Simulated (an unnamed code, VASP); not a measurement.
# Cross-check of SrO between VASP and the unnamed code

One calculation is typed for both programs; each brings its own data sets. How far apart do they land? The structure shown is the end of the unnamed-code relaxation below.

Method: plane waves, with VASP 6.6.1 beside it; HSE06, in the unnamed code.

## Step 1: The starting structure

The structure is cubic, space group Fm-3m (No. 225). The conventional cell has a = 5.154 Å, b = 5.154 Å, c = 5.154 Å, α = 90.00°, β = 90.00°, γ = 90.00°. Nearest to Sr lie 6 O at 2.58 Å. O has 6 Sr at 2.58 Å nearest. Farther neighbours and most contacts between anions are not listed.

Structure file:

```cif
data_structure
_symmetry_space_group_name_H-M 'Fm-3m'
_symmetry_Int_Tables_number 225
_cell_length_a 5.1536
_cell_length_b 5.1536
_cell_length_c 5.1536
_cell_angle_alpha 90.000
_cell_angle_beta 90.000
_cell_angle_gamma 90.000
_cell_volume 136.88
loop_
_atom_site_label
_atom_site_type_symbol
_atom_site_symmetry_multiplicity
_atom_site_Wyckoff_symbol
_atom_site_fract_x
_atom_site_fract_y
_atom_site_fract_z
_atom_site_occupancy
Sr1 Sr 4 b 0.50000 0.00000 0.00000 1
O1 O 4 a 0.00000 0.00000 0.00000 1
```

## Step 2: unnamed code: relaxation, HSE06

The unnamed code runs on its default PAW (the set named soft_2) files.

This run makes the geometry at which the two programs are then compared.

File input.yaml:

```yaml
crystal:
  lattice:
    - [0.0, 2.5973730404, 2.5973730404]
    - [2.5973730404, 0.0, 2.5973730404]
    - [2.5973730404, 2.5973730404, 0.0]
  atoms:
    - { symbol: Sr, position: [0.5, 0.5, 0.5] }
    - { symbol: O, position: [0.0, 0.0, 0.0] }
kpoints:
  mp_grid: { grid: [6, 6, 6] }
hamiltonian:
  xc: hse06
scf:
  occupations: { method: fixed }
output:
  forces: true
  stress: true
  eigenvalues: true
relax:
  adjacent_minimum: "off"
  f_tol: 0.001
  max_steps: 60
  cell: { stress_tol: 0.01 }
```

On the command line:

```sh
$ dft run input.yaml --threads 4 --pin off --max-ram 15360MiB --backend cpu --events-out ev --progress --plain --runs-dir out
```

Numbers of over 12 decimals in the logs are rounded to 6 here.

Output:

```text
Engine: dft, x86_64-unknown-linux-gnu
Pseudopotentials: kind: paw
Pseudopotential: Sr, paw, valence charge 10, recommended cutoff 420 eV (normal), Sr.paw
Pseudopotential: O, paw, valence charge 6, recommended cutoff 420 eV (normal), O.paw
Functional definition: HSE06
  parameter a = 0.25
  parameter omega = 0.11/bohr
  exchange = pbe_x - a*pbe_x_sr(omega) + a*exact_x_sr(omega)
  correlation = pbe_c
davidson cushion auto → on  (no smearing: the cushion is to keep the highest requested band from converging to the state above it; pin scf.eigensolver.cushion to override)
Crystal: 2 atoms, lattice volume = 35.046 Å³
Basis set: ecut = 420 eV, 701 PW (Γ), exchange–correlation on 50×50×50 points (8 copies of the dense FFT grid, shifted against one another)
Bands: 12, of which v1, the nominal top of the filled ones, is band 8 counted from 1 (7 counted from 0)
Symmetry: 48 space group operations
Space group: Fm-3m (ITA 225), of the structure as read, at distance tolerance 3.3e-5 Å
k-points: 16 of 216
Non-local potential: Sr, projectors of the file, l = 0: 3, l = 1: 2, l = 2: 2
Non-local potential: O, projectors of the file, l = 0: 2, l = 1: 2, l = 2: 1
PAW form: soft (Blöchl's): semilocal exchange-correlation on the pseudo side does not see the compensation charge
PAW frozen core: Sr, regenerated for the run's functional, and the local potential with it (the file was generated under x = pbe(κ = 0.804, μ = 0.219515), c = pbe(β = 0.066725))
PAW frozen core: O, regenerated for the run's functional, and the local potential with it (the file was generated under x = pbe(κ = 0.804, μ = 0.219515), c = pbe(β = 0.066725))
PAW one-centre angular grid: Sr, 110 points (default); XC on 64 Gauss nodes
PAW one-centre angular grid: O, 110 points (default); XC on 96 Gauss nodes
Initial density: superposition of atomic densities (neutral atoms: chi_scale 0, normalization atom), corrected by the library's trained network
Initial wavefunctions: pseudopotential atomic-orbital guess
Functional: x = pbe(κ = 0.804, μ = 0.219515), c = pbe(β = 0.066725), warm-up for x = pbe(κ = 0.804, μ = 0.219515) + 0.25 (exact − pbe) at short range (hse, ω = 0.207870 Å⁻¹), c = pbe(β = 0.066725); HSE06 as pw.x's `hse` composes it (authors' and Libxc's form: `xc: wpbeh`)
SCF iter   1: F=—  HF=-4114.628689 eV  |F-HF|=—  |Δ(HF+E_count)|=         —  Δρ=1.21e-3  dr2=3.29e-4  ethr=1.77e-3  ⟨swp⟩=2.5  Hψ=1506  notcnv=0
preconditioner: auto → none  [insulator: Δε(μ)=3.318 eV  Ē_g=16.063 eV  n_scr=8 (ndim 8)  ℏωp=23.5 eV  f_vac=0.000]
SCF iter   2: F=-4114.628795 eV  HF=-4114.628770 eV  |F-HF|=2.51e-5  |Δ(HF+E_count)|=   8.11e-5  Δρ=5.41e-4  dr2=5.68e-5  ethr=2.06e-6  ⟨swp⟩=3.6  Hψ=575  notcnv=0  defer=1
SCF 1 stopped early in 2 iterations: F = -4114.628795 eV  dr2 = 5.68e-5
  greatest PAW one-centre occupation: 0.987 electrons in one spin orbital (limit 2), on the Sr atom at site 0 (counted from 0), in its partial waves of l = 0
Initial density: handed on by an earlier stage of this run
Initial wavefunctions: those handed on with the density
Functional: x = pbe(κ = 0.804, μ = 0.219515) + 0.25 (exact − pbe) at short range (hse, ω = 0.207870 Å⁻¹), c = pbe(β = 0.066725); HSE06 as pw.x's `hse` composes it (authors' and Libxc's form: `xc: wpbeh`)
Exchange kernel: α = 0.2500, screened, ω = 0.2079 Å⁻¹, Wigner–Seitz truncation, v(0) = 1045.9853 eV·Å³, q-mesh 6×6×6, nearest image of the exchange supercell L = 22.04 Å, pair-density grid 15×15×15, without the augmentation charges, whose exchange is taken in its separable form by FFT convolution over the k-point mesh (sized by the pseudopotential files, 24×24×24 at the most), smooth part of the exact exchange by density-matrix convolution
Frozen-core exchange: fock
SCF iter   1: F=—  HF=-4116.975803 eV  |F-HF|=—  |Δ(HF+E_count)|=         —  Δρ=7.90e-3  dr2=3.76e-2  ethr=3.55e-6  ⟨swp⟩=6.2  Hψ=969  notcnv=0
preconditioner: auto → none  [insulator: Δε(μ)=4.963 eV  Ē_g=18.330 eV  n_scr=8 (ndim 8)  ℏωp=23.5 eV  f_vac=0.000]
SCF iter   2: F=—  HF=-4116.968953 eV  |F-HF|=—  |Δ(HF+E_count)|=   6.85e-3  Δρ=8.46e-3  dr2=1.75e-2  ethr=3.55e-6  ⟨swp⟩=4.4  Hψ=780  notcnv=0
SCF iter   3: F=—  HF=-4116.965234 eV  |F-HF|=—  |Δ(HF+E_count)|=   3.72e-3  Δρ=2.05e-3  dr2=1.71e-3  ethr=3.55e-6  ⟨swp⟩=4.0  Hψ=669  notcnv=0
SCF iter   4: F=—  HF=-4116.970042 eV  |F-HF|=—  |Δ(HF+E_count)|=   4.81e-3  Δρ=9.42e-4  dr2=5.02e-4  ethr=3.55e-6  ⟨swp⟩=3.0  Hψ=590  notcnv=0
iter 5 solved again at ethr=3.60e-8 eV; its pass at ethr=2.92e-6 eV (dr2=5.76e-6 eV) is discarded
SCF iter   5: F=—  HF=-4116.969913 eV  |F-HF|=—  |Δ(HF+E_count)|=   1.29e-4  Δρ=1.23e-4  dr2=9.02e-6  ethr=3.60e-8  ⟨swp⟩=3.4  Hψ=986  notcnv=0
[...]
SCF iter   7: F=-4116.975518 eV  HF=-4116.975518 eV  |F-HF|=3.64e-12  |Δ(HF+E_count)|=   7.85e-9  Δρ=7.67e-7  dr2=4.50e-10  ethr=1.10e-10  ⟨swp⟩=3.1  Hψ=525  notcnv=0
SCF 17 stopped early in 7 iterations: F = -4116.975518 eV  dr2 = 4.50e-10
hybrid outer 1: dexx = +9.102e-6 eV, tail = 2.84e-8 eV
[...]
relax step   6: F+E_penalty+E_count = -4116.97551770 eV  Δ(F+E_penalty+E_count) = -4.381e-5 eV  max|allowed force component| = 7.560e-31 eV/Å  Δτ_max = 0.0000 Å  P = -0.000 GPa  Ω = 34.220 Å³  energy of the carried Pulay correction = +3.892e-5 eV  (13 SCF iters, accepted)
Exchange kernel: α = 0.2500, screened, ω = 0.2079 Å⁻¹, Wigner–Seitz truncation, v(0) = 1045.8869 eV·Å³, q-mesh 6×6×6, nearest image of the exchange supercell L = 21.87 Å, pair-density grid 15×15×15, without the augmentation charges, whose exchange is taken in its separable form by FFT convolution over the k-point mesh (sized by the pseudopotential files, 20×20×20 at the most), smooth part of the exact exchange by density-matrix convolution
Frozen-core exchange: fock
iter 1 solved again at ethr=1.00e-12 eV; its pass at ethr=1.00e-1 eV (dr2=8.75e-14 eV) is discarded
SCF iter   1: F=—  HF=-4116.975518 eV  |F-HF|=—  |Δ(HF+E_count)|=         —  Δρ=2.70e-8  dr2=1.54e-13  ethr=1.00e-12  ⟨swp⟩=13.2  Hψ=1613  notcnv=0  reapply=6
preconditioner: auto → none  [insulator: Δε(μ)=5.522 eV  Ē_g=19.072 eV  n_scr=8 (ndim 8)  ℏωp=23.8 eV  f_vac=0.000]
SCF iter   2: F=-4116.975518 eV  HF=-4116.975518 eV  |F-HF|=9.09e-13  |Δ(HF+E_count)|=  9.09e-13  Δρ=1.34e-8  dr2=6.05e-14  ethr=1.00e-12  ⟨swp⟩=2.0  Hψ=448  notcnv=0
SCF 20 converged in 2 iterations: F = -4116.975518 eV  dr2 = 6.05e-14
hybrid outer 1: dexx = -2.842e-14 eV, tail = 1.07e-13 eV
Exchange kernel: α = 0.2500, screened, ω = 0.2079 Å⁻¹, Wigner–Seitz truncation, v(0) = 1045.8869 eV·Å³, q-mesh 6×6×6, nearest image of the exchange supercell L = 21.87 Å, pair-density grid 15×15×15, without the augmentation charges, whose exchange is taken in its separable form by FFT convolution over the k-point mesh (sized by the pseudopotential files, 20×20×20 at the most), smooth part of the exact exchange by density-matrix convolution
Frozen-core exchange: fock
SCF iter   1: F=—  HF=-4116.975518 eV  |F-HF|=—  |Δ(HF+E_count)|=         —  Δρ=1.56e-8  dr2=7.01e-14  ethr=1.00e-12  ⟨swp⟩=11.0  Hψ=898  notcnv=0
preconditioner: auto → none  [insulator: Δε(μ)=4.795 eV  Ē_g=18.396 eV  n_scr=8 (ndim 8)  ℏωp=23.8 eV  f_vac=0.000]
SCF iter   2: F=-4116.975518 eV  HF=-4116.975518 eV  |F-HF|=9.09e-13  |Δ(HF+E_count)|=    0.00e0  Δρ=1.14e-8  dr2=3.47e-14  ethr=1.00e-12  ⟨swp⟩=2.0  Hψ=448  notcnv=0
SCF 21 converged in 2 iterations: F = -4116.975518 eV  dr2 = 3.47e-14
  Residual-converged pass: ⟨swp⟩=3.8  Hψ=456  notcnv=0  max |occ|·‖R‖ = 9.8e-9 eV (tolerance 1.0e-8 eV)  dr2=3.74e-14  dr2_onsite=2.65e-15  max |Δocc| = 0.0e0
hybrid outer 2: dexx = +2.842e-14 eV, tail = 7.48e-14 eV, Δε = 4.71e-7 eV (about 4.71e-7 eV left of the loop's levels)
the search or the solves at the SCF's close seem to have found levels that the self-consistency loop had missed (the run counts 2). By its estimate they hold under 1e-12 electrons; where the run keeps them, the occupations were computed again with them
relax step   7: F+E_penalty+E_count = -4116.97551770 eV  Δ(F+E_penalty+E_count) = -9.095e-13 eV  max|allowed force component| = 5.670e-31 eV/Å  Δτ_max = 0.0000 Å  P = -0.001 GPa  Ω = 34.220 Å³  stress off target by 1.18e-3 GPa  SCF on the basis re-selected at this cell (its energy is not comparable with the rows above)  (4 SCF iters)
basis re-selected at this cell: Δ(F+E_penalty+E_count) = -9.095e-13 eV, ΔP = -0.001 GPa vs the last step (what re-selecting the basis moved, of the pressure what is left beyond the Pulay correction that the steps carried, after the strain that the cell walked since its last selection, with what the two solves' SCF thresholds leave and, on support functions, any second-order correction that the steps lacked; it is no  [...]
hybrid SCF converged: 2 outer / 4 inner (+0 warm-up), last move |dexx| = 2.84e-14 eV, tail = 7.48e-14 eV
Stability not checked: this state was not tested for a lower state beside it, because the functional holds exact exchange (a hybrid, or Hartree-Fock), whose exchange loop this test does not read (fock_operator; see scf.lower_state_search)
Free energy (F): -4116.975518 eV
Frozen-core exchange: fock
Harris-Foulkes:  -4116.975518 eV  (|F-HF|=9.09e-13)
Internal energy: -4116.975518 eV  (E = F + TS)
E sigma→0 (E₀):  -4116.975518 eV
Fermi energy:    6.795379 eV
--- Per-component energies (eV) ---
  E_band       = -87.008839
  E_kinetic    = 423.912334
  E_local      = -866.806993  (includes V_loc(G=0)·N_el)
  E_nonlocal   = 248.540615
  E_hartree    = 235.788270
  E_xc         = -199.392671
  E_vxc        = -206.399647  (∫ρ·V_xc dr)
  E_exx        = -42.942959  (= α·E_x^exact, valence–valence)
  E_paw        = -2861.879689  (= ΣΔE_a)
  E_vpaw       = -71.948154  (= ΣTr[D̂ρ^β])
  E_aug_tail   = 0.002380  (compensation charges beyond the density's cutoff)
  E_ewald      = -1053.798131
  E_core_change = -0.398675  (= ΣΔE_core)
  E_smearing   = -0.000000  (= −TS)
  E_closure    = -0.000000  (closes the sum)
  Σ components = -4116.975518   (vs F -4116.975518, Δ=0.00e0)
--- Forces (eV/Å), atoms counted from 1 ---
  atom   1  Sr    -0.00000000     0.00000000     0.00000000
  atom   2  O     -0.00000000     0.00000000    -0.00000000
  max |Σ_I F_I| component: 2.70e-30 eV/Å
--- Stress (GPa, compression-positive) ---
       -0.001184      -0.000000      -0.000000
       -0.000000      -0.001184      -0.000000
       -0.000000      -0.000000      -0.001184
  P = ⅓ Tr σ = -0.0012 GPa (-0.012 kbar)
--- Band table (eV; the first three rows and the last of 16) ---
  k-point 0: bands = [... 4 lower, -7.7953, 6.7954, 6.7954, 6.7954, 12.2363, 14.7051, 14.7051, 14.7051]
  k-point 1: bands = [... 4 lower, -7.4622, 6.0846, 6.4674, 6.4674, 13.4056, 14.4535, 15.2603, 15.2603]
  k-point 2: bands = [... 4 lower, -7.0101, 5.0170, 5.8934, 5.8934, 14.6331, 15.6002, 16.6294, 16.6294]
  k-point 15: bands = [... 4 lower, -7.5519, 5.8787, 6.3198, 6.4661, 13.0025, 16.0734, 17.0506, 19.7713]
--- Relaxed structure (5 steps of the walk, 4 accepted, 2 SCFs on fresh bases) ---
  F+E_penalty+E_count = -4116.97551770 eV   max|allowed force component| = 5.670e-31 eV/Å   (the final SCF, on the basis selected at the relaxed cell)
  cell:  # Å, volume = 34.2201 Å³
    - [0, 2.576818, 2.576818]
    - [2.576818, 0, 2.576818]
    - [2.576818, 2.576818, 0]
  atoms:
    - { symbol: Sr, position: [0.5, 0.5, 0.5] }
    - { symbol: O, position: [0, 0, 0] }
```

It took 42 s on 4 threads of AMD EPYC 7R43 (Zen 3), shared host; peak memory 0.94 GiB.

(Continued in part 2 of 2.)

[Lines on the potential files, build, host, timing and source positions are cut from VASP's logs without a mark.]

[Logs are printed without paths, hosts, clocks, repeated set-up lines and the standing remarks that a program may print on its own settings, such as how far it seeks lower states.]

[Hosts, paths, dates, database ids (printed as entryN), source tags and the programs' standing remarks are cut or masked in the printed files.]

[VASP runs that did not converge can be left out without a line of their own.]
